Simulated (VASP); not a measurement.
# TiO2 (P3_121) in VASP: a series of runs, part 2 of 2

VASP 6.6.1. The steps go on from the part before.

## (3) Single point, LDA

This run uses another cell than the first one, of 16.52 Å³/atom.

Contents of INCAR:

```
  ALGO = Normal
  EDIFF = 1E-6
  ENCUT = 520
  GGA = CA
  ISIF = 2
  ISMEAR = 0
  KPAR = 4
  LASPH = True
  LCHARG = False
  LREAL = False
  LWAVE = False
  NBANDS = 46
  NELM = 100
  PREC = Accurate
  SIGMA = 0.01
```

Contents of KPOINTS:

```
k-points
0
Gamma
  6 6 2
```

Contents of POSCAR:

```
TiO2
1.0
    5.2910000000      0.0000000000      0.0000000000
   -2.6455000000      4.5821404114      0.0000000000
    0.0000000000      0.0000000000      6.1330000000
Ti O
3 6
Direct
    0.4581547199      0.0000000000      0.3333333333
    0.0000000000      0.4581547199      0.6666666667
    0.5418452801      0.5418452801      0.0000000000
    0.4117446940      0.2881530826      0.2239738742
    0.7118469174      0.1235916113      0.5573072075
    0.8764083887      0.5882553060      0.8906405409
    0.2881530826      0.4117446940      0.7760261258
    0.1235916113      0.7118469174      0.4426927925
    0.5882553060      0.8764083887      0.1093594591
```

Potentials or basis: VASP PAW LDA potentials, release 64 (Ti_sv, O).

On the command line:

```sh
> cat potpaw_LDA.64/Ti_sv/POTCAR potpaw_LDA.64/O/POTCAR > POTCAR
> mpirun -np 4 vasp_std > vasp.out
```

OUTCAR:

```text
EDIFF = 1E-6
   ENCUT = 520
   GGA = CA
   ISIF = 2
   ISMEAR = 0
   LASPH = True
   LREAL = False
   NELM = 100
   PREC = Accurate

 ion  position               nearest neighbor table
   1  0.458  0.000  0.333-   4 1.79   8 1.79   9 1.80   5 1.80
   2  0.000  0.458  0.667-   7 1.79   5 1.79   6 1.80   8 1.80
   3  0.542  0.542  0.000-   9 1.79   6 1.79   4 1.80   7 1.80
   4  0.412  0.288  0.224-   1 1.79   3 1.80
   5  0.712  0.124  0.557-   2 1.79   1 1.80
   6  0.876  0.588  0.891-   3 1.79   2 1.80
   7  0.288  0.412  0.776-   2 1.79   3 1.80
   8  0.124  0.712  0.443-   1 1.79   2 1.80
   9  0.588  0.876  0.109-   3 1.79   1 1.80

  LATTYP: Found a hexagonal cell.
 ALAT       =     5.2910000000
 C/A-ratio  =     1.1591381591

  Lattice vectors:

 A1 = (   5.2910000000,   0.0000000000,   0.0000000000)
 A2 = (  -2.6455000000,   4.5821404114,   0.0000000000)
 A3 = (   0.0000000000,   0.0000000000,   6.1330000000)

Analysis of symmetry for initial positions (statically):
=====================================================================
 Subroutine PRICEL returns:
 Original cell was already a primitive cell.

 Routine SETGRP: Setting up the symmetry group for a
 hexagonal supercell.

 Subroutine GETGRP returns: Found  6 space group operations
 (whereof  2 operations were pure point group operations)
 out of a pool of 24 trial point group operations.

The static configuration has the point symmetry C_2 .
 The point group associated with its full space group is D_3 .

Analysis of symmetry for dynamics (positions and initial velocities):
=====================================================================
 Subroutine PRICEL returns:
 Original cell was already a primitive cell.

 Routine SETGRP: Setting up the symmetry group for a
 hexagonal supercell.

 Subroutine GETGRP returns: Found  6 space group operations
 (whereof  2 operations were pure point group operations)
 out of a pool of 24 trial point group operations.

The dynamic configuration has the point symmetry C_2 .
 The point group associated with its full space group is D_3 .

 Subroutine INISYM returns: Found  6 space group operations
 (whereof  2 operations are pure point group operations),
 and found     1 'primitive' translations

----------------------------------------------------------------------------------------

                                     Primitive cell

  volume of cell :     148.6891

  direct lattice vectors                    reciprocal lattice vectors
     5.291000000  0.000000000  0.000000000     0.189000189  0.109119310  0.000000000
    -2.645500000  4.582140411  0.000000000     0.000000000  0.218238620  0.000000000
     0.000000000  0.000000000  6.133000000     0.000000000  0.000000000  0.163052340

  length of vectors
     5.291000000  5.291000000  6.133000000     0.218238620  0.218238620  0.163052340

  position of ions in fractional coordinates (direct lattice)
     0.458154720  0.000000000  0.333333333
     0.000000000  0.458154720  0.666666667
     0.541845280  0.541845280  0.000000000
[... 55 lines left out ...]
  0.166667  0.000000  0.500000      6.000000
  0.333333  0.000000  0.500000      6.000000
  0.500000  0.000000  0.500000      3.000000
  0.166667  0.166667  0.500000      6.000000
  0.333333  0.166667  0.500000     12.000000
  0.333333  0.333333  0.500000      2.000000
   k-points           NKPTS =     14   k-points in BZ     NKDIM =     14   number of bands    NBANDS=     46
   number of dos      NEDOS =    301   number of ions     NIONS =      9
   total plane-waves  NPLWV =  76800
   dimension x,y,z NGX =    40 NGY =   40 NGZ =   48
   dimension x,y,z NGXF=    80 NGYF=   80 NGZF=   96
   ions per type =               3   6
   NGX,Y,Z   is equivalent  to a cutoff of  12.57, 12.57, 13.01 a.u.
   NGXF,Y,Z  is equivalent  to a cutoff of  25.14, 25.14, 26.02 a.u.
 SYSTEM =  unknown system
   PREC   = accura    normal or accurate (medium, high low for compatibility)
   ISTART =      0    job   : 0-new  1-cont  2-samecut
   ICHARG =      2    charge: 1-file 2-atom 10-const
   ISPIN  =      1    spin polarized calculation?
   LNONCOLLINEAR =      F non collinear calculations
   LSORBIT =      F    spin-orbit coupling
   LASPH  =      T    aspherical Exc in radial PAW
   ENCUT  =  520.0 eV  38.22 Ry    6.18 a.u.   9.84  9.84 11.40*2*pi/ulx,y,z
   NELM   =    100;   NELMIN=  2; NELMDL= -5     # of ELM steps
   EDIFF  = 0.1E-05   stopping-criterion for ELM
   LREAL  =      F    real-space projection
   EDIFFG = 0.1E-04   stopping-criterion for IOM
   NSW    =      0    number of steps for IOM
   IBRION =     -1    ionic relax: 0-MD 1-quasi-New 2-CG
   NFREE  =      0    steps in history (QN), initial steepest desc. (CG)
   ISIF   =      2    stress and relaxation
   ISYM   =      2    0-nonsym 1-usesym 2-fastsym
   POTIM  = 0.5000    time-step for ionic-motion
   TEBEG  =    0.0;   TEEND  =   0.0 temperature during run
   PSTRESS=    0.0 pullay stress
   NELECT =      72.0000    total number of electrons
   NUPDOWN=      -1.0000    fix difference up-down
   EMIN   =  10.00;   EMAX   =-10.00  energy-range for DOS
   EFERMI =   0.00;   METHOD = LEGACY
   ISMEAR =     0;   SIGMA  =   0.01  broadening in eV -4-tet -1-fermi 0-gaus
   EFERMI_NEDOS =   21; number of points for ismear=-14 and -15
   IALGO  =     38    algorithm
   IMIX   =      4    mixing-type and parameters
     AMIX     =   0.40;   BMIX     =  1.00
     AMIX_MAG =   1.60;   BMIX_MAG =  1.00
  volume/ion in A,a.u.               =      16.52       111.49
  Fermi-wavevector in a.u.,A,eV,Ry     =   1.285561  2.429358 22.485894  1.652667
  Thomas-Fermi vector in A             =   2.417688
   LORBIT       =      0    0 simple, 1 ext, 2 COOP (PROOUT), +10 PAW based schemes
   GGA     = CA    functional components
   LHFCALC =     F    Hartree Fock is set to
   AEXX    =    0.0000 exact exchange contribution
   IVDW    =     0    specifies the selected vdW correction
   LEPSILON=     F    determine dielectric tensor
   LRPA    =     F    only Hartree local field effects (RPA)
 non-spin polarized calculation
 Gauss-broadening in eV      SIGMA  =   0.01
  energy-cutoff  :      520.00
  volume of cell :      148.69
 maximum number of plane-waves:      4038
 NGX is ok and might be reduce to    40
   NGX = 19   NGY = 19   NGZ = 23

 number of electron      71.9999978 magnetization

 Free energy of the ion-electron system (eV)
  ---------------------------------------------------
  ext. energy  EPLUGINS =         0.00000000
  ---------------------------------------------------
  free energy    TOTEN  =       -86.26276826 eV

  energy without entropy =      -86.26276826  energy(sigma->0) =      -86.26276826

 E-fermi :  -0.5610     XC(G=0):  -9.1523

 val. band max:       -0.7459514025   @ k =   0.5000   0.0000   0.0000
 cond. band min:       2.8730966373   @ k =   0.0000   0.0000   0.5000
 fundamental gap:      3.6190480399
 Fermi energy:        -0.5610377054

 k-point     1 :       0.0000    0.0000    0.0000
  band No.  band energies     occupation
      1     -55.1605      2.00000
      2     -55.1414      2.00000
      3     -55.1414      2.00000
      4     -32.0529      2.00000
      5     -32.0241      2.00000
      6     -32.0241      2.00000
[... 675 lines left out ...]
     45       5.0543      0.00000
     46       5.7059      0.00000

------------------------ aborting loop because EDIFF is reached ----------------------------------------

  FORCE on cell =-STRESS in cart. coord.  units (eV):
  Direction    XX          YY          ZZ          XY          YZ          ZX
  --------------------------------------------------------------------------------------
  -------------------------------------------------------------------------------------
  Total        1.6191377      1.6191377     -0.3934715      0.0000000     -0.0000000     -0.0000000
  in kB       17.4467782     17.4467782     -4.2397942      0.0000000     -0.0000000     -0.0000000
  external PRESSURE =      10.2179207 kB  Pullay stress =       0.0000000 kB

 VOLUME and BASIS-vectors are now :
 -----------------------------------------------------------------------------
  energy-cutoff  :      520.00
  volume of cell :      148.69
      direct lattice vectors                 reciprocal lattice vectors
     5.291000000  0.000000000  0.000000000     0.189000189  0.109119310  0.000000000
    -2.645500000  4.582140411  0.000000000     0.000000000  0.218238620  0.000000000
     0.000000000  0.000000000  6.133000000     0.000000000  0.000000000  0.163052340

 POSITION                                       TOTAL-FORCE (eV/Angst)
 -----------------------------------------------------------------------------------
      2.42410      0.00000      2.04433         0.001423      0.000000     -0.000000
     -1.21205      2.09933      4.08867        -0.000711      0.001232      0.000000
      1.43345      2.48281      0.00000        -0.000711     -0.001232      0.000000
      1.41623      1.32036      1.37363        -0.071689      0.019621      0.045752
      3.43942      0.56631      3.41797         0.018852     -0.071895      0.045752
      3.08085      2.69547      5.46230         0.052837      0.052274      0.045752
      0.43535      1.88667      4.75937         0.052837     -0.052274     -0.045752
     -1.22927      3.26178      2.71503        -0.071689     -0.019621     -0.045752
      0.79392      4.01583      0.67070         0.018852      0.071895     -0.045752
 -----------------------------------------------------------------------------------
    total drift:                                0.000002      0.000002      0.000000

  FREE ENERGIE OF THE ION-ELECTRON SYSTEM (eV)
  ---------------------------------------------------
  free  energy   TOTEN  =       -86.2627682648 eV

  energy  without entropy=      -86.2627682648  energy(sigma->0) =      -86.26276826
```

Run time: 27 s. Hardware: 4 MPI ranks of AMD EPYC 7R13 (Zen 3), shared host; peak memory 0.23 GiB.

Results:

```yaml
Free_energy: -86.2628 eV
Pressure: 1.0 GPa
Largest_force: 0.087 eV/Å
Band_gap_on_the_k_mesh: 3.62 eV (least direct gap 3.69 eV)
```

Forces on the atoms (eV/Å):
```
Ti   0.001  0.000  0.000
Ti  -0.001  0.001  0.000
Ti  -0.001 -0.001  0.000
O   -0.072  0.020  0.046
O    0.019 -0.072  0.046
O    0.053  0.052  0.046
O    0.053 -0.052 -0.046
O   -0.072 -0.020 -0.046
O    0.019  0.072 -0.046
```

Caveat: the k points lie up to 0.51 Å⁻¹ apart.
